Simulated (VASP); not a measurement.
# Al2Zn (P-3m1) in VASP: a series of runs

Al2Zn is run at these levels: PBEsol; tasks: single point.

Everything below comes from runs of VASP 6.6.1. Logs are shortened: lines on timing, memory, paths and dates and some standing lists are left out, and cuts for length are marked.

## (1) The cell of the first run

The structure is trigonal, space group P-3m1 (No. 164). Conventional cell: a = 2.795 Å, b = 2.795 Å, c = 6.915 Å, α = 90.00°, β = 90.00°, γ = 120.00°. Within 3.5 Å of Al (site symmetry 3m) lie 3 Zn at 2.66 Å and 9 Al at 2.79 to 3.14 Å. Within 3.5 Å of Zn (site symmetry -3m) lie 6 Al at 2.66 Å and 6 Zn at 2.79 Å.

## (2) Single point, PBEsol

Input file INCAR:

```
  ALGO = Fast
  EDIFF = 1E-7
  ENCUT = 520
  GGA = PS
  ISIF = 2
  ISMEAR = 0
  LASPH = T
  LCHARG = T
  LELF = T
  LREAL = F
  LVHAR = T
  LWAVE = F
  NBANDS = 16
  NELM = 80
  PREC = Accurate
  SIGMA = 0.15
```

Input file KPOINTS:

```
k-points
0
Gamma
  18 18 6
```

Input file POSCAR:

```
Al2Zn
1.0
    2.7947723337      0.0000000000      0.0000000000
   -1.3973861669      2.4203438388      0.0000000000
    0.0000000000      0.0000000000      6.9148254767
Al Zn
2 1
Direct
    0.3333333333      0.6666666667      0.3049767391
    0.6666666667      0.3333333333      0.6950232609
    0.0000000000      0.0000000000      0.0000000000
```

Potentials or basis: VASP PAW PBE potentials, release 64 (Al, Zn).

Started as:

```
$ cat potpaw_PBE.64/Al/POTCAR potpaw_PBE.64/Zn/POTCAR > POTCAR
$ mpirun -np 1 vasp_std > vasp.out
```

OUTCAR:

```text
EDIFF = 1E-7
   ENCUT = 520
   GGA = PS
   ISIF = 2
   ISMEAR = 0
   LASPH = T
   LREAL = F
   NELM = 80
   PREC = Accurate

 ion  position               nearest neighbor table
   1  0.333  0.667  0.305-   3 2.66   3 2.66   3 2.66   2 3.14   2 3.14   2 3.14
   2  0.667  0.333  0.695-   3 2.66   3 2.66   3 2.66   1 3.14   1 3.14   1 3.14
   3  0.000  0.000  0.000-   1 2.66   2 2.66   2 2.66   1 2.66   2 2.66   1 2.66

  LATTYP: Found a hexagonal cell.
 ALAT       =     2.7947723337
 C/A-ratio  =     2.4741999172

  Lattice vectors:

 A1 = (   2.7947723337,   0.0000000000,   0.0000000000)
 A2 = (  -1.3973861669,   2.4203438388,   0.0000000000)
 A3 = (   0.0000000000,   0.0000000000,   6.9148254767)

Analysis of symmetry for initial positions (statically):
=====================================================================
 Subroutine PRICEL returns:
 Original cell was already a primitive cell.

 Routine SETGRP: Setting up the symmetry group for a
 hexagonal supercell.

 Subroutine GETGRP returns: Found 12 space group operations
 (whereof 12 operations were pure point group operations)
 out of a pool of 24 trial point group operations.

The static configuration has the point symmetry D_3d.

Analysis of symmetry for dynamics (positions and initial velocities):
=====================================================================
 Subroutine PRICEL returns:
 Original cell was already a primitive cell.

 Routine SETGRP: Setting up the symmetry group for a
 hexagonal supercell.

 Subroutine GETGRP returns: Found 12 space group operations
 (whereof 12 operations were pure point group operations)
 out of a pool of 24 trial point group operations.

The dynamic configuration has the point symmetry D_3d.

 Subroutine INISYM returns: Found 12 space group operations
 (whereof 12 operations are pure point group operations),
 and found     1 'primitive' translations

----------------------------------------------------------------------------------------

                                     Primitive cell

  volume of cell :      46.7740

[... 86 lines left out ...]
   LSORBIT =      F    spin-orbit coupling
   LASPH  =      T    aspherical Exc in radial PAW
   ENCUT  =  520.0 eV  38.22 Ry    6.18 a.u.   5.20  5.20 12.86*2*pi/ulx,y,z
   NELM   =     80;   NELMIN=  2; NELMDL= -5     # of ELM steps
   EDIFF  = 0.1E-06   stopping-criterion for ELM
   LREAL  =      F    real-space projection
   EDIFFG = 0.1E-05   stopping-criterion for IOM
   NSW    =      0    number of steps for IOM
   IBRION =     -1    ionic relax: 0-MD 1-quasi-New 2-CG
   NFREE  =      0    steps in history (QN), initial steepest desc. (CG)
   ISIF   =      2    stress and relaxation
   ISYM   =      2    0-nonsym 1-usesym 2-fastsym
   POTIM  = 0.5000    time-step for ionic-motion
   TEBEG  =    0.0;   TEEND  =   0.0 temperature during run
   PSTRESS=    0.0 pullay stress
   NELECT =      18.0000    total number of electrons
   NUPDOWN=      -1.0000    fix difference up-down
   EMIN   =  10.00;   EMAX   =-10.00  energy-range for DOS
   EFERMI =   0.00;   METHOD = LEGACY
   ISMEAR =     0;   SIGMA  =   0.15  broadening in eV -4-tet -1-fermi 0-gaus
   EFERMI_NEDOS =   21; number of points for ismear=-14 and -15
   IALGO  =     68    algorithm
   IMIX   =      4    mixing-type and parameters
     AMIX     =   0.40;   BMIX     =  1.00
     AMIX_MAG =   1.60;   BMIX_MAG =  1.00
  volume/ion in A,a.u.               =      15.59       105.22
  Fermi-wavevector in a.u.,A,eV,Ry     =   1.190778  2.250244 19.292408  1.417952
  Thomas-Fermi vector in A             =   2.326855
   LORBIT       =      0    0 simple, 1 ext, 2 COOP (PROOUT), +10 PAW based schemes
   GGA     = PS    functional components
   LHFCALC =     F    Hartree Fock is set to
   AEXX    =    0.0000 exact exchange contribution
   IVDW    =     0    specifies the selected vdW correction
   LEPSILON=     F    determine dielectric tensor
   LRPA    =     F    only Hartree local field effects (RPA)
 non-spin polarized calculation
 RMM-DIIS sequential band-by-band and
 Gauss-broadening in eV      SIGMA  =   0.15
  energy-cutoff  :      520.00
  volume of cell :       46.77
 maximum number of plane-waves:      1288
 NGX is ok and might be reduce to    24
   NGX = 11   NGY = 11   NGZ = 25

 number of electron      17.9999989 magnetization

 Free energy of the ion-electron system (eV)
  ---------------------------------------------------
  ext. energy  EPLUGINS =         0.00000000
  ---------------------------------------------------
  free energy    TOTEN  =        -9.53935715 eV

  energy without entropy =       -9.52836322  energy(sigma->0) =       -9.53386018

 E-fermi :   6.7270     XC(G=0): -10.8230

 val. band max:        6.7086448172   @ k =   0.3333   0.1111   0.5000
 cond. band min:       6.7298829822   @ k =   0.3333   0.2222   0.0000
 fundamental gap:      0.0212381650
 Fermi energy:         6.7270420819

 k-point     1 :       0.0000    0.0000    0.0000
  band No.  band energies     occupation
      1      -4.5714      2.00000
      2      -1.8634      2.00000
      3      -1.8417      2.00000
      4      -1.1534      2.00000
      5      -1.1534      2.00000
      6      -0.8563      2.00000
[... 433 lines left out ...]
      3      -1.1886      2.00000
      4      -1.0328      2.00000
      5      -0.7107      2.00000
      6       1.0721      2.00000
[... 8 lines left out ...]
     15      13.7217      0.00000
     16      14.2546      0.00000

 [... further k-points ...]

------------------------ aborting loop because EDIFF is reached ----------------------------------------

  FORCE on cell =-STRESS in cart. coord.  units (eV):
  Direction    XX          YY          ZZ          XY          YZ          ZX
  --------------------------------------------------------------------------------------
  -------------------------------------------------------------------------------------
  Total        0.6331968      0.6331968      0.9030002     -0.0000000      0.0000000     -0.0000000
  in kB       21.6892509     21.6892509     30.9309830     -0.0000000      0.0000000     -0.0000000
  external PRESSURE =      24.7698283 kB  Pullay stress =       0.0000000 kB

 VOLUME and BASIS-vectors are now :
 -----------------------------------------------------------------------------
  energy-cutoff  :      520.00
  volume of cell :       46.77
      direct lattice vectors                 reciprocal lattice vectors
     2.794772334  0.000000000  0.000000000     0.357810899  0.206582219  0.000000000
    -1.397386167  2.420343839  0.000000000     0.000000000  0.413164437  0.000000000
     0.000000000  0.000000000  6.914825477     0.000000000  0.000000000  0.144616810

 POSITION                                       TOTAL-FORCE (eV/Angst)
 -----------------------------------------------------------------------------------
     -0.00000      1.61356      2.10886         0.000000     -0.000000      1.021980
      1.39739      0.80678      4.80596        -0.000000      0.000000     -1.021980
      0.00000      0.00000      0.00000         0.000000      0.000000      0.000000
 -----------------------------------------------------------------------------------
    total drift:                               -0.000000     -0.000000     -0.000000

  FREE ENERGIE OF THE ION-ELECTRON SYSTEM (eV)
  ---------------------------------------------------
  free  energy   TOTEN  =        -9.5393571485 eV

  energy  without entropy=       -9.5283632177  energy(sigma->0) =       -9.53386018
```

OSZICAR:

```text
N       E                     dE             d eps       ncg     rms          rms(c)
DAV:   1     0.562336807294E+02    0.56234E+02   -0.83044E+03  6480   0.123E+03
DAV:   2    -0.780165105024E+01   -0.64035E+02   -0.60636E+02  7208   0.221E+02
DAV:   3    -0.100639990144E+02   -0.22623E+01   -0.22509E+01  8368   0.403E+01
DAV:   4    -0.100882167226E+02   -0.24218E-01   -0.24214E-01  7808   0.401E+00
DAV:   5    -0.100887791549E+02   -0.56243E-03   -0.56243E-03  8456   0.627E-01    0.466E+00
RMM:   6    -0.964058468186E+01    0.44819E+00   -0.23501E+00  7879   0.160E+01    0.434E+00
RMM:   7    -0.956108399538E+01    0.79501E-01   -0.21103E-01  7857   0.601E+00    0.191E+00
RMM:   8    -0.954037491166E+01    0.20709E-01   -0.16665E-02  7991   0.120E+00    0.336E-01
RMM:   9    -0.953944109047E+01    0.93382E-03   -0.18367E-03  8402   0.311E-01    0.104E-01
RMM:  10    -0.953936700330E+01    0.74087E-04   -0.36283E-04  8145   0.173E-01    0.498E-02
RMM:  11    -0.953935576850E+01    0.11235E-04   -0.11574E-04  8663   0.103E-01    0.279E-02
RMM:  12    -0.953935749645E+01   -0.17280E-05   -0.32142E-05  8683   0.468E-02    0.990E-03
RMM:  13    -0.953935747781E+01    0.18640E-07   -0.58350E-06  8959   0.186E-02    0.650E-03
RMM:  14    -0.953935718792E+01    0.28989E-06   -0.17382E-06  7809   0.146E-02    0.246E-03
RMM:  15    -0.953935714845E+01    0.39466E-07   -0.29410E-07  6303   0.555E-03
   1 F= -.95393571E+01 E0= -.95338602E+01  d E =-.109939E-01
```

Run time: 2 min. Hardware: 1 thread of AMD EPYC 9R45 (Zen 5), shared host; peak memory 0.25 GiB.

What came out:

```yaml
Free_energy: -9.5394 eV
Pressure: 2.5 GPa
Largest_force: 1.022 eV/Å
Band_gap_on_the_k_mesh: zero (bands 9 and 10 overlap by 3.78 eV)
```

Forces in eV/Å, atoms in the order of the input:
```
Al   0.000  0.000  1.022
Al   0.000  0.000 -1.022
Zn   0.000  0.000  0.000
```

Levels at points of the mesh, in eV from the Fermi level:
| k point | band 5 | band 6 | band 7 | band 8 | band 9 | band 10 | band 11 | band 12 | band 13 | band 14 |
| --- | --- | --- | --- | --- | --- | --- | --- | --- | --- | --- |
| (0.00, 0.00, 0.00) | -7.88 | -7.58 | -7.58 | -7.09 | 0.56 | 2.02 | 11.83 | 11.83 | 12.57 | 12.57 |
| (0.50, 0.00, 0.00) | -7.28 | -4.88 | -4.44 | -2.92 | -1.48 | -1.34 | -0.52 | 6.29 | 6.50 | 6.93 |
| (0.00, 0.00, 0.50) | -7.88 | -7.58 | -7.58 | -4.25 | -3.69 | 7.29 | 8.26 | 12.38 | 12.39 | 12.66 |
| (0.50, 0.00, 0.50) | -7.28 | -4.40 | -4.13 | -3.84 | -3.35 | 1.76 | 2.06 | 2.26 | 2.90 | 7.02 |

Caveat: the cell differs from its parent crystal (atoms shifted along a free coordinate, c/a of the conventional cell at fixed volume 2.4742); the PAW data sets were made with another functional, which shifts forces and pressure a little.

## (3) Single point, PBEsol (15.59 Å³/atom, c/a of the conventional cell at fixed volume 2.8041)

Input file INCAR:

```
PREC     = Accurate       # precision mode
ENCUT    = 520            # plane-wave cutoff, eV
EDIFF    = 1E-7           # SCF threshold, eV
ISMEAR   = 0              # smearing method
SIGMA    = 0.15           # smearing width, eV
LREAL    = F              # projectors in reciprocal space
LASPH    = T              # aspherical terms in the spheres
NELM     = 100            # most SCF steps
ALGO     = Fast           # electronic algorithm
ISIF     = 2              # what is computed and relaxed
LWAVE    = F              # write WAVECAR
LCHARG   = F              # write CHGCAR
GGA      = PS             # functional
NBANDS   = 16             # bands
```

Input file KPOINTS:

```
Automatic mesh
0
Gamma
  18 18 6
```

Input file POSCAR:

```
Al2Zn
1.0
    2.6805682273      0.0000000000      0.0000000000
   -1.3402841137      2.3214401814      0.0000000000
    0.0000000000      0.0000000000      7.5165813661
Al Zn
2 1
Direct
    0.3333333333      0.6666666667      0.3290843613
    0.6666666667      0.3333333333      0.6709156387
    0.0000000000      0.0000000000      0.0000000000
```

Potentials or basis: VASP PAW PBE potentials, release 64 (Al, Zn).

Started as:

```
$ cat potpaw_PBE.64/Al/POTCAR potpaw_PBE.64/Zn/POTCAR > POTCAR
$ mpirun -np 1 vasp_std > vasp.out
```

It took 94 s on 1 thread of AMD EPYC 9R45 (Zen 5), shared host; peak memory 0.23 GiB.

Results (log left out):

```yaml
Free_energy: -9.5764 eV
Pressure: 2.2 GPa
Largest_force: 0.039 eV/Å
Band_gap_on_the_k_mesh: zero (bands 9 and 10 overlap by 3.04 eV)
```

Forces in eV/Å, atoms in the order of the input:
```
Al   0.000  0.000  0.039
Al   0.000  0.000 -0.039
Zn   0.000  0.000  0.000
```

Stress tensor (GPa, compression positive):
```
 5.94  0.00  0.00
 0.00  5.94  0.00
 0.00  0.00 -5.13
```

Levels at points of the mesh, in eV from the Fermi level:
```csv
k point,band 6,band 7,band 8,band 9,band 10,band 11,band 12,band 13
"(0.00, 0.00, 0.00)",-7.47,-7.21,-7.21,-0.76,-0.26,11.41,11.59,13.50
"(0.50, 0.00, 0.00)",-4.31,-4.24,-2.49,-1.53,-1.22,-0.36,5.18,5.75
"(0.00, 0.00, 0.50)",-7.21,-7.21,-5.03,-4.89,4.76,5.41,13.69,13.69
"(0.50, 0.00, 0.50)",-4.27,-3.80,-3.29,-2.74,1.25,1.66,1.77,2.50
```

Caveat: the cell differs from its parent crystal (c/a of the conventional cell at fixed volume 2.8041); the stress differs along the axes, from -5 to 6 GPa; the PAW data sets were made with another functional, which shifts forces and pressure a little.

The gap in the log of VASP goes by the Fermi energy; the results here count the filled bands.